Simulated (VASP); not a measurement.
# YSi2Ru2 (I4/mmm) in VASP: single point with PBEsol+D3(BJ)

Aim: the single point of YSi2Ru2 with PBEsol+D3(BJ).

Program: VASP 6.6.1. These are calculated values, not measurements. Logs are shortened: lines on timing, memory, paths and dates and some standing lists are left out, and cuts for length are marked.

### Step 1. The cell of the first run

The structure is tetragonal, space group I4/mmm (No. 139). Conventional cell: a = 4.156 Å, b = 4.156 Å, c = 9.537 Å, α = 90.00°, β = 90.00°, γ = 90.00°. Within 4.2 Å of Y (site symmetry 4/mmm) lie 8 Ru at 3.16 Å and 10 Si at 3.20 to 3.51 Å and 4 Y at 4.16 Å. Si (site symmetry 4mm) has 4 Ru at 2.36 Å and 1 Si at 2.52 Å and 4 Y at 3.20 Å within 3.2 Å. Within 3.2 Å of Ru (site symmetry -4m2) lie 4 Si at 2.36 Å and 4 Ru at 2.94 Å and 4 Y at 3.16 Å.

### Step 2. Single point, PBEsol+D3(BJ)

Input file INCAR:

```
ALGO = Normal
EDIFF = 1E-6
ENCUT = 520
GGA = PS
ISIF = 2
ISMEAR = 1
IVDW = 12
LASPH = T
LCHARG = T
LELF = T
LREAL = F
LVHAR = T
LWAVE = F
NBANDS = 32
NELM = 100
PREC = Accurate
SIGMA = 0.15
```

Input file KPOINTS:

```
k-points
0
Gamma
  9 9 9
```

Input file POSCAR:

```
YSi2Ru2
1.0
   -2.0778500000      2.0778500000      4.7685500000
    2.0778500000     -2.0778500000      4.7685500000
    2.0778500000      2.0778500000     -4.7685500000
Y Si Ru
1 2 2
Direct
    0.0000000000      0.0000000000      0.0000000000
    0.3677481184      0.3677481184      0.0000000000
    0.6322518816      0.6322518816      0.0000000000
    0.7500000000      0.2500000000      0.5000000000
    0.2500000000      0.7500000000      0.5000000000
```

Potentials or basis: VASP PAW PBE potentials, release 64 (Y_sv, Si, Ru_pv).

The run is started by

```
$ cat potpaw_PBE.64/Y_sv/POTCAR potpaw_PBE.64/Si/POTCAR potpaw_PBE.64/Ru_pv/POTCAR > POTCAR
$ mpirun -np 1 vasp_std > vasp.out
```

OUTCAR:

```text
EDIFF = 1E-6
   ENCUT = 520
   GGA = PS
   ISIF = 2
   ISMEAR = 1
   IVDW = 12
   LASPH = T
   LREAL = F
   NELM = 100
   PREC = Accurate
 IVDW          = 12

 ion  position               nearest neighbor table
   1  0.000  0.000  0.000-   4 3.16   5 3.16   4 3.16   5 3.16   4 3.16   5 3.16   4 3.16   5 3.16
                             3 3.20   3 3.20   2 3.20   2 3.20   3 3.20   2 3.20   3 3.20   2 3.20
   2  0.368  0.368  0.000-   4 2.36   5 2.36   5 2.36   4 2.36   3 2.52   1 3.20   1 3.20   1 3.20
                             1 3.20   1 3.51
   3  0.632  0.632  0.000-   5 2.36   4 2.36   4 2.36   5 2.36   2 2.52   1 3.20   1 3.20   1 3.20
                             1 3.20   1 3.51
   4  0.750  0.250  0.500-   2 2.36   3 2.36   2 2.36   3 2.36   5 2.94   5 2.94   5 2.94   5 2.94
                             1 3.16   1 3.16   1 3.16   1 3.16
   5  0.250  0.750  0.500-   2 2.36   3 2.36   2 2.36   3 2.36   4 2.94   4 2.94   4 2.94   4 2.94
                             1 3.16   1 3.16   1 3.16   1 3.16

  LATTYP: Found a body centered tetragonal cell.
 ALAT       =     4.1557000000
 C/A-ratio  =     2.2949442934

  Lattice vectors:

 A1 = (  -2.0778500000,   2.0778500000,   4.7685500000)
 A2 = (   2.0778500000,  -2.0778500000,   4.7685500000)
 A3 = (   2.0778500000,   2.0778500000,  -4.7685500000)

Analysis of symmetry for initial positions (statically):
=====================================================================
 Subroutine PRICEL returns:
 Original cell was already a primitive cell.

 Routine SETGRP: Setting up the symmetry group for a
 body centered tetragonal supercell.

 Subroutine GETGRP returns: Found 16 space group operations
 (whereof 16 operations were pure point group operations)
 out of a pool of 16 trial point group operations.

The static configuration has the point symmetry D_4h.

Analysis of symmetry for dynamics (positions and initial velocities):
=====================================================================
 Subroutine PRICEL returns:
 Original cell was already a primitive cell.

 Routine SETGRP: Setting up the symmetry group for a
 body centered tetragonal supercell.

 Subroutine GETGRP returns: Found 16 space group operations
 (whereof 16 operations were pure point group operations)
 out of a pool of 16 trial point group operations.

The dynamic configuration has the point symmetry D_4h.

 Subroutine INISYM returns: Found 16 space group operations
 (whereof 16 operations are pure point group operations),
 and found     1 'primitive' translations

----------------------------------------------------------------------------------------

                                     Primitive cell

  volume of cell :      82.3521

  direct lattice vectors                    reciprocal lattice vectors
    -2.077850000  2.077850000  4.768550000     0.000000000  0.240633347  0.104853677
     2.077850000 -2.077850000  4.768550000     0.240633347  0.000000000  0.104853677
     2.077850000  2.077850000 -4.768550000     0.240633347  0.240633347  0.000000000

  length of vectors
     5.601248999  5.601248999  5.601248999     0.262485621  0.262485621  0.340306943

  position of ions in fractional coordinates (direct lattice)
     0.000000000  0.000000000  0.000000000
     0.367748118  0.367748118  0.000000000
     0.632251882  0.632251882  0.000000000
     0.750000000  0.250000000  0.500000000
     0.250000000  0.750000000  0.500000000

  ion indices of the primitive-cell ions
   primitive index   ion index
                 1           1
                 2           2
                 3           3
                 4           4
                 5           5

----------------------------------------------------------------------------------------

 KPOINTS: k-points

Automatic generation of k-mesh.
 Grid dimensions read from file:
 generate k-points for:    9    9    9

 Generating k-lattice:

  Cartesian coordinates                     Fractional coordinates (reciprocal lattice)
     0.000000000  0.026737039  0.011650409     0.111111111  0.000000000  0.000000000
     0.026737039  0.000000000  0.011650409     0.000000000  0.111111111  0.000000000
     0.026737039  0.026737039  0.000000000     0.000000000  0.000000000  0.111111111

  Length of vectors
     0.029165069  0.029165069  0.037811883

  Shift w.r.t. Gamma in fractional coordinates (k-lattice)
     0.000000000  0.000000000  0.000000000

 Subroutine IBZKPT returns following result:
 ===========================================

 Found     75 irreducible k-points:

 Following reciprocal coordinates:
            Coordinates               Weight
  0.000000  0.000000  0.000000      1.000000
  0.111111 -0.000000  0.000000      8.000000
  0.222222 -0.000000  0.000000      8.000000
  0.333333 -0.000000  0.000000      8.000000
  0.444444 -0.000000  0.000000      8.000000
  0.111111  0.111111  0.000000      8.000000
[... 16 lines left out ...]
 -0.333333  0.333333  0.000000      4.000000
  0.444444  0.444444  0.000000      8.000000
 [... further k-points ...]
   k-points           NKPTS =     75   k-points in BZ     NKDIM =     75   number of bands    NBANDS=     32
   number of dos      NEDOS =    301   number of ions     NIONS =      5
   total plane-waves  NPLWV =  74088
   dimension x,y,z NGX =    42 NGY =   42 NGZ =   42
   dimension x,y,z NGXF=    84 NGYF=   84 NGZF=   84
   ions per type =               1   2   2
   NGX,Y,Z   is equivalent  to a cutoff of  12.47, 12.47, 12.47 a.u.
   NGXF,Y,Z  is equivalent  to a cutoff of  24.93, 24.93, 24.93 a.u.
 SYSTEM =  unknown system
   PREC   = accura    normal or accurate (medium, high low for compatibility)
   ISTART =      0    job   : 0-new  1-cont  2-samecut
   ICHARG =      2    charge: 1-file 2-atom 10-const
   ISPIN  =      1    spin polarized calculation?
   LNONCOLLINEAR =      F non collinear calculations
   LSORBIT =      F    spin-orbit coupling
   LASPH  =      T    aspherical Exc in radial PAW
   ENCUT  =  520.0 eV  38.22 Ry    6.18 a.u.  10.41 10.41 10.41*2*pi/ulx,y,z
   NELM   =    100;   NELMIN=  2; NELMDL= -5     # of ELM steps
   EDIFF  = 0.1E-05   stopping-criterion for ELM
   LREAL  =      F    real-space projection
   EDIFFG = 0.1E-04   stopping-criterion for IOM
   NSW    =      0    number of steps for IOM
   IBRION =     -1    ionic relax: 0-MD 1-quasi-New 2-CG
   NFREE  =      0    steps in history (QN), initial steepest desc. (CG)
   ISIF   =      2    stress and relaxation
   ISYM   =      2    0-nonsym 1-usesym 2-fastsym
   POTIM  = 0.5000    time-step for ionic-motion
   TEBEG  =    0.0;   TEEND  =   0.0 temperature during run
   PSTRESS=    0.0 pullay stress
   NELECT =      47.0000    total number of electrons
   NUPDOWN=      -1.0000    fix difference up-down
   EMIN   =  10.00;   EMAX   =-10.00  energy-range for DOS
   EFERMI =   0.00;   METHOD = LEGACY
   ISMEAR =     1;   SIGMA  =   0.15  broadening in eV -4-tet -1-fermi 0-gaus
   EFERMI_NEDOS =   21; number of points for ismear=-14 and -15
   IALGO  =     38    algorithm
   IMIX   =      4    mixing-type and parameters
     AMIX     =   0.40;   BMIX     =  1.00
     AMIX_MAG =   1.60;   BMIX_MAG =  1.00
  volume/ion in A,a.u.               =      16.47       111.15
  Fermi-wavevector in a.u.,A,eV,Ry     =   1.357946  2.566146 25.089384  1.844018
  Thomas-Fermi vector in A             =   2.484821
   LORBIT       =      0    0 simple, 1 ext, 2 COOP (PROOUT), +10 PAW based schemes
   GGA     = PS    functional components
   LHFCALC =     F    Hartree Fock is set to
   AEXX    =    0.0000 exact exchange contribution
   IVDW    =    12    specifies the selected vdW correction
   LEPSILON=     F    determine dielectric tensor
   LRPA    =     F    only Hartree local field effects (RPA)
 non-spin polarized calculation
 Methfessel and Paxton  Order N= 1 SIGMA  =   0.15
  energy-cutoff  :      520.00
  volume of cell :       82.35
 maximum number of plane-waves:      2239
 NGX is ok and might be reduce to    42
   NGX = 21   NGY = 21   NGZ = 21

 number of electron      47.0000007 magnetization

 Free energy of the ion-electron system (eV)
  ---------------------------------------------------
  ext. energy  EPLUGINS =         0.00000000
  ---------------------------------------------------
  free energy    TOTEN  =       -43.30544951 eV

  energy without entropy =      -43.30918037  energy(sigma->0) =      -43.30669313

 E-fermi :   8.4038     XC(G=0): -11.9131

 val. band max:        8.3998790009   @ k =  -0.1111   0.1111   0.0000
 cond. band min:       8.4185024732   @ k =  -0.4444   0.2222   0.1111
 fundamental gap:      0.0186234723
 Fermi energy:         8.4038002185

 k-point     1 :       0.0000    0.0000    0.0000
  band No.  band energies     occupation
      1     -33.8001      2.00000
      2     -33.8001      2.00000
      3     -33.7930      2.00000
      4     -33.5781      2.00000
      5     -33.5781      2.00000
      6     -33.5736      2.00000
[... 24 lines left out ...]
     31      13.4111      0.00000
     32      14.6196      0.00000

 k-point     2 :       0.1111   -0.0000    0.0000
  band No.  band energies     occupation
      1     -33.7973      2.00000
      2     -33.7934      2.00000
      3     -33.7920      2.00000
      4     -33.5849      2.00000
      5     -33.5845      2.00000
      6     -33.5703      2.00000
[... 24 lines left out ...]
     31      13.6735      0.00000
     32      13.9880      0.00000
[... 733 lines left out ...]
     31      13.5226      0.00000
     32      14.3014      0.00000

 k-point    24 :       0.4444    0.4444    0.0000
  band No.  band energies     occupation
      1     -33.8771      2.00000
      2     -33.8260      2.00000
      3     -33.7422      2.00000
      4     -33.5625      2.00000
      5     -33.5557      2.00000
      6     -33.5451      2.00000
[... 24 lines left out ...]
     31      13.0364      0.00000
     32      14.2807      0.00000

 [... further k-points ...]

------------------------ aborting loop because EDIFF is reached ----------------------------------------

 Edisp (eV)   -2.32812

 E8    (eV) :    -1.5917

  FORCE on cell =-STRESS in cart. coord.  units (eV):
  Direction    XX          YY          ZZ          XY          YZ          ZX
  --------------------------------------------------------------------------------------
  -------------------------------------------------------------------------------------
  Total      -3.41339    -3.41339    -3.35981     0.00000    -0.00000     0.00000
  in kB     -66.40812   -66.40812   -65.36581     0.00000    -0.00000     0.00000
  external pressure =      -66.06 kB  Pullay stress =        0.00 kB

 VOLUME and BASIS-vectors are now :
 -----------------------------------------------------------------------------
  energy-cutoff  :      520.00
  volume of cell :       82.35
      direct lattice vectors                 reciprocal lattice vectors
    -2.077850000  2.077850000  4.768550000     0.000000000  0.240633347  0.104853677
     2.077850000 -2.077850000  4.768550000     0.240633347  0.000000000  0.104853677
     2.077850000  2.077850000 -4.768550000     0.240633347  0.240633347  0.000000000

 POSITION                                       TOTAL-FORCE (eV/Angst)
 -----------------------------------------------------------------------------------
      0.00000      0.00000      0.00000         0.000000      0.000000     -0.000000
      0.00000      0.00000      3.50725        -0.000000     -0.000000      0.037486
      0.00000      0.00000      6.02985         0.000000      0.000000     -0.037486
     -0.00000      2.07785      2.38428         0.000000      0.000000      0.000000
      2.07785     -0.00000      2.38428         0.000000      0.000000     -0.000000
 -----------------------------------------------------------------------------------
    total drift:                               -0.000000     -0.000000     -0.000000

  FREE ENERGIE OF THE ION-ELECTRON SYSTEM (eV)
  ---------------------------------------------------
  free  energy   TOTEN  =       -45.6335723963 eV

  energy  without entropy=      -45.6373032538  energy(sigma->0) =      -45.63481602
```

Run time: 8.5 min. Hardware: 1 thread of Oxide Virtual Turin-like, shared host; peak memory 0.38 GiB.

What came out:

```
Free energy                : -45.6336 eV
Pressure                   : -6.6 GPa
Largest force              : 0.037 eV/Å
Band gap on the k mesh     : zero (an odd number of electrons rules out a gap without spin polarisation)
Dispersion energy per atom : -0.466 eV
```

Forces in eV/Å, atoms in the order of the input:
```
Y    0.000  0.000  0.000
Si   0.000  0.000  0.037
Si   0.000  0.000 -0.037
Ru   0.000  0.000  0.000
Ru   0.000  0.000  0.000
```

Stress tensor (GPa, compression positive):
```
-6.64  0.00  0.00
 0.00 -6.64  0.00
 0.00  0.00 -6.54
```

Caveat: the cell stands under tension; the PAW data sets were made with another functional, which shifts forces and pressure a little.
